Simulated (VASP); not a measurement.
# KLuS2 (R-3m) in VASP: relaxation of the atoms with LDA

Aim: the relaxation of the atoms of KLuS2 with LDA.

Everything below comes from runs of VASP 6.6.1. Logs are shortened: lines on timing, memory, paths and dates and some standing lists are left out, and cuts for length are marked.

**1. The cell of the first run**

The structure is trigonal, space group R-3m (No. 166). The conventional cell has a = 3.887 Å, b = 3.887 Å, c = 21.485 Å, α = 90.00°, β = 90.00°, γ = 120.00°. Within 4.3 Å of K (site symmetry -3m) lie 6 S at 3.09 Å and 6 K at 3.89 Å and 6 Lu at 4.23 Å. Lu (site symmetry -3m) has 6 S at 2.67 Å within 3.5 Å. Within 3.5 Å of S (site symmetry 3m) lie 3 Lu at 2.67 Å and 3 K at 3.09 Å.

**2. Relaxation of the atoms, LDA (23.42 Å³/atom)**

INCAR

```
PREC     = Accurate       # precision mode
ENCUT    = 520            # plane-wave cutoff, eV
EDIFF    = 1E-7           # SCF threshold, eV
ISMEAR   = 0              # smearing method
SIGMA    = 0.01           # smearing width, eV
LREAL    = F              # projectors in reciprocal space
LASPH    = T              # aspherical terms in the spheres
NELM     = 120            # most SCF steps
ALGO     = Normal         # electronic algorithm
ISIF     = 2              # what is computed and relaxed
LWAVE    = F              # write WAVECAR
LCHARG   = F              # write CHGCAR
GGA      = CA             # functional
IBRION   = 2              # ionic algorithm
NSW      = 100            # ionic steps
EDIFFG   = -0.002         # ionic threshold
GGA_COMPAT= F            
NELMIN   = 4
```

KPOINTS

```
regular mesh
0
Gamma
  6 6 6
```

POSCAR

```
KLuS2
1.0
    1.9433066179      1.1219685989      7.1616163488
   -1.9433066179      1.1219685989      7.1616163488
    0.0000000000     -2.2439371979      7.1616163488
K Lu S
1 1 2
Direct
    0.0000000000      0.0000000000      0.0000000000
    0.5000000000      0.5000000000      0.5000000000
    0.2341443452      0.2341443452      0.2341443452
    0.7658556548      0.7658556548      0.7658556548
```

Potentials or basis: VASP PAW PBE potentials, release 64 (K_sv, Lu, S).

The run is started by

```console
$ cat potpaw_PBE.64/K_sv/POTCAR potpaw_PBE.64/Lu/POTCAR potpaw_PBE.64/S/POTCAR > POTCAR
$ mpirun -np 1 vasp_std > vasp.out
```

OUTCAR:

```text
PREC = Accurate
   ENCUT = 520
   EDIFF = 1E-7
   ISMEAR = 0
   LREAL = F
   LASPH = T
   NELM = 120
   ISIF = 2
   GGA = CA
   IBRION = 2
   NSW = 100
   EDIFFG = -0.002
   NELMIN = 4

 ion  position               nearest neighbor table
   1  0.000  0.000  0.000-   4 3.09   3 3.09   4 3.09   4 3.09   3 3.09   3 3.09
   2  0.500  0.500  0.500-   3 2.67   4 2.67   3 2.67   3 2.67   4 2.67   4 2.67
   3  0.234  0.234  0.234-   2 2.67   2 2.67   2 2.67   1 3.09   1 3.09   1 3.09
   4  0.766  0.766  0.766-   2 2.67   2 2.67   2 2.67   1 3.09   1 3.09   1 3.09

  LATTYP: Found a trigonal (rhomboedric) cell.
 ALAT       =     7.5049319035
 COS(alpha) =     0.8659029750

  Lattice vectors:

 A1 = (   1.9433066179,   1.1219685989,   7.1616163488)
 A2 = (  -1.9433066179,   1.1219685989,   7.1616163488)
 A3 = (   0.0000000000,  -2.2439371979,   7.1616163488)

Analysis of symmetry for initial positions (statically):
=====================================================================
 Subroutine PRICEL returns:
 Original cell was already a primitive cell.

 Routine SETGRP: Setting up the symmetry group for a
 trigonal (rhombohedral) supercell.

 Subroutine GETGRP returns: Found 12 space group operations
 (whereof 12 operations were pure point group operations)
 out of a pool of 12 trial point group operations.

The static configuration has the point symmetry D_3d.

Analysis of symmetry for dynamics (positions and initial velocities):
=====================================================================
 Subroutine PRICEL returns:
 Original cell was already a primitive cell.

 Routine SETGRP: Setting up the symmetry group for a
 trigonal (rhombohedral) supercell.

 Subroutine GETGRP returns: Found 12 space group operations
 (whereof 12 operations were pure point group operations)
 out of a pool of 12 trial point group operations.

The dynamic configuration has the point symmetry D_3d.

 Subroutine INISYM returns: Found 12 space group operations
 (whereof 12 operations are pure point group operations),
 and found     1 'primitive' translations

----------------------------------------------------------------------------------------

                                     Primitive cell

[... 93 lines left out ...]
   NELM   =    120;   NELMIN=  4; NELMDL= -5     # of ELM steps
   EDIFF  = 0.1E-06   stopping-criterion for ELM
   LREAL  =      F    real-space projection
   EDIFFG = -.2E-02   stopping-criterion for IOM
   NSW    =    100    number of steps for IOM
   IBRION =      2    ionic relax: 0-MD 1-quasi-New 2-CG
   NFREE  =      1    steps in history (QN), initial steepest desc. (CG)
   ISIF   =      2    stress and relaxation
   ISYM   =      2    0-nonsym 1-usesym 2-fastsym
   POTIM  = 0.5000    time-step for ionic-motion
   TEBEG  =    0.0;   TEEND  =   0.0 temperature during run
   PSTRESS=    0.0 pullay stress
   NELECT =      46.0000    total number of electrons
   NUPDOWN=      -1.0000    fix difference up-down
   EMIN   =  10.00;   EMAX   =-10.00  energy-range for DOS
   EFERMI =   0.00;   METHOD = LEGACY
   ISMEAR =     0;   SIGMA  =   0.01  broadening in eV -4-tet -1-fermi 0-gaus
   EFERMI_NEDOS =   21; number of points for ismear=-14 and -15
   IALGO  =     38    algorithm
   IMIX   =      4    mixing-type and parameters
     AMIX     =   0.40;   BMIX     =  1.00
     AMIX_MAG =   1.60;   BMIX_MAG =  1.00
  volume/ion in A,a.u.               =      23.42       158.06
  Fermi-wavevector in a.u.,A,eV,Ry     =   1.291515  2.440609 22.694654  1.668010
  Thomas-Fermi vector in A             =   2.423280
   LORBIT       =      0    0 simple, 1 ext, 2 COOP (PROOUT), +10 PAW based schemes
   GGA     = CA    functional components
   LHFCALC =     F    Hartree Fock is set to
   AEXX    =    0.0000 exact exchange contribution
   IVDW    =     0    specifies the selected vdW correction
   LEPSILON=     F    determine dielectric tensor
   LRPA    =     F    only Hartree local field effects (RPA)
 conjugate gradient relaxation of ions
 non-spin polarized calculation
 Gauss-broadening in eV      SIGMA  =   0.01
  energy-cutoff  :      520.00
  volume of cell :       93.69
 maximum number of plane-waves:      2549
   NGX = 27   NGY = 27   NGZ = 27

--------------------------------------- Ionic step        1  -------------------------------------------

 number of electron      46.0000008 magnetization

 Free energy of the ion-electron system (eV)
  ---------------------------------------------------
  ext. energy  EPLUGINS =         0.00000000
  ---------------------------------------------------
  free energy    TOTEN  =       -23.49248617 eV

  energy without entropy =      -23.49248617  energy(sigma->0) =      -23.49248617

------------------------ aborting loop because EDIFF is reached ----------------------------------------

  FORCE on cell =-STRESS in cart. coord.  units (eV):
  Direction    XX          YY          ZZ          XY          YZ          ZX
  --------------------------------------------------------------------------------------
  -------------------------------------------------------------------------------------
  Total       -0.5167363     -0.5167363     -0.5397106      0.0000000      0.0000000      0.0000000
  in kB       -8.8368036     -8.8368036     -9.2296917      0.0000000      0.0000000      0.0000000
  external PRESSURE =      -8.9677663 kB  Pullay stress =       0.0000000 kB
[... 63 lines left out ...]
--------------------------------------- Ionic step        3  -------------------------------------------

 number of electron      46.0000009 magnetization

 Free energy of the ion-electron system (eV)
  ---------------------------------------------------
  ext. energy  EPLUGINS =         0.00000000
  ---------------------------------------------------
  free energy    TOTEN  =       -23.49306609 eV

  energy without entropy =      -23.49306609  energy(sigma->0) =      -23.49306609

 E-fermi :   1.9487     XC(G=0):  -9.9769

 val. band max:        1.8725728856   @ k =   0.0000   0.0000   0.0000
 cond. band min:       3.8138917686   @ k =   0.5000   0.5000   0.0000
 fundamental gap:      1.9413188830
 Fermi energy:         1.9487378512

 k-point     1 :       0.0000    0.0000    0.0000
  band No.  band energies     occupation
      1     -52.7740      2.00000
      2     -26.8118      2.00000
      3     -23.7299      2.00000
      4     -23.6105      2.00000
      5     -23.6105      2.00000
      6     -10.8827      2.00000
[... 709 lines left out ...]
     26       7.1543      0.00000
     27       7.8912      0.00000

 [... further k-points ...]
[... 5 lines left out ...]
  --------------------------------------------------------------------------------------
  -------------------------------------------------------------------------------------
  Total       -0.4322408     -0.4322408     -0.4254387      0.0000000      0.0000000      0.0000000
  in kB       -7.3918309     -7.3918309     -7.2755064      0.0000000      0.0000000      0.0000000
  external PRESSURE =      -7.3530561 kB  Pullay stress =       0.0000000 kB
[... 19 lines left out ...]
  FREE ENERGIE OF THE ION-ELECTRON SYSTEM (eV)
  ---------------------------------------------------
  free  energy   TOTEN  =       -23.4930660892 eV

  energy  without entropy=      -23.4930660892  energy(sigma->0) =      -23.49306609

 reached required accuracy - stopping structural energy minimisation
```

OSZICAR:

```text
N       E                     dE             d eps       ncg     rms          rms(c)
DAV:   1     0.347614318199E+03    0.34761E+03   -0.20209E+04  2321   0.461E+03
DAV:   2     0.244205533150E+02   -0.32319E+03   -0.31327E+03  2008   0.609E+02
[... 22 lines left out ...]
       N       E                     dE             d eps       ncg     rms          rms(c)
DAV:   1    -0.234929363239E+02   -0.39910E-04   -0.41416E-02  1914   0.687E-01    0.107E-01
DAV:   2    -0.234930796464E+02   -0.14332E-03   -0.19315E-03  1927   0.246E-01    0.456E-02
DAV:   3    -0.234930723723E+02    0.72740E-05   -0.83602E-05  2850   0.553E-02    0.322E-02
DAV:   4    -0.234930659943E+02    0.63780E-05   -0.56241E-05  2821   0.389E-02    0.126E-02
DAV:   5    -0.234930661289E+02   -0.13455E-06   -0.99797E-06  2113   0.197E-02    0.446E-03
DAV:   6    -0.234930660892E+02    0.39641E-07   -0.50258E-07  2216   0.440E-03
   3 F= -.23493066E+02 E0= -.23493066E+02  d E =-.579920E-03
```

CONTCAR:

```text
KLuS2
   1.00000000000000
     1.9433066179000000    1.1219685988999999    7.1616163488000000
    -1.9433066179000000    1.1219685988999999    7.1616163488000000
     0.0000000000000000   -2.2439371978999998    7.1616163488000000
  K               Lu              S
     1     1     2
Direct
     0.0000000000000000    0.0000000000000000    0.0000000000000000
     0.5000000000000000    0.5000000000000000    0.5000000000000000
     0.2337812837543909    0.2337812837543909    0.2337812837543909
     0.7662187162456090    0.7662187162456090    0.7662187162456090

  0.00000000E+00  0.00000000E+00  0.00000000E+00
  0.00000000E+00  0.00000000E+00  0.00000000E+00
  0.00000000E+00  0.00000000E+00  0.00000000E+00
  0.00000000E+00  0.00000000E+00  0.00000000E+00
```

Run time: 12 min. Hardware: 1 thread of Intel Xeon 8259CL, shared host; peak memory 0.42 GiB.

Results:

| Quantity | Value |
| --- | --- |
| Free energy | -23.4931 eV |
| Energy gained by relaxing | 0.1 meV/atom |
| Ionic steps | 3 |
| Pressure after relaxing | -0.7 GPa |
| Band gap on the k mesh | 1.94 eV (least direct gap 2.81 eV) |

The path:
```csv
step,energy change (eV),largest force (eV/Å),pressure (GPa)
1,0.0000,0.0742,-0.90
2,-0.0004,0.0402,-0.82
3,-0.0006,0.0001,-0.74
```

Final structure:
```
CELL_PARAMETERS angstrom
1.94331 1.12197 7.16162
-1.94331 1.12197 7.16162
0.00000 -2.24394 7.16162
ATOMIC_POSITIONS crystal
K 0.00000 0.00000 0.00000
Lu 0.50000 0.50000 0.50000
S 0.23378 0.23378 0.23378
S 0.76622 0.76622 0.76622
```

Caveat: the PAW data sets were made with another functional, which shifts forces and pressure a little; spin-orbit coupling is left out, which moves the levels of the heavy elements.
